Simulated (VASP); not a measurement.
All values below come from HSE06 screened hybrid, VASP's PBE PAW potentials (set 64) (plane waves; VASP 6.6.1). For the first row: Settings: 520 eV cut-off, 6×6×6 Γ-centred mesh, Gaussian smearing of 0.050 eV, potentials Mg S.

| system | energy (eV/atom) |
|---|---|
| MgS (rock salt) | -4.9538 |
| Mg atom | -0.0162 |
| S atom | -2.3781 |

Atoms are spin-polarised in a large box without symmetry, with the spin fixed by Hund's rule, and may not be in the lowest state of each functional; no zero-point energy is added.

Q: What is the cohesive energy per atom of MgS?

A: The references average (1×(-0.0162) + 1×(-2.3781))/2 = -1.1971 eV, so the cohesive energy is -1.1971 − (-4.9538) = 3.757 eV/atom. Measured: 4.040 eV/atom at 0 K (as given by Tamar Goldzak et al., The Journal of Chemical Physics (2022), arXiv:2208.04865; corrected for zero-point motion).

The cell's shape comes from a PBE relaxation.
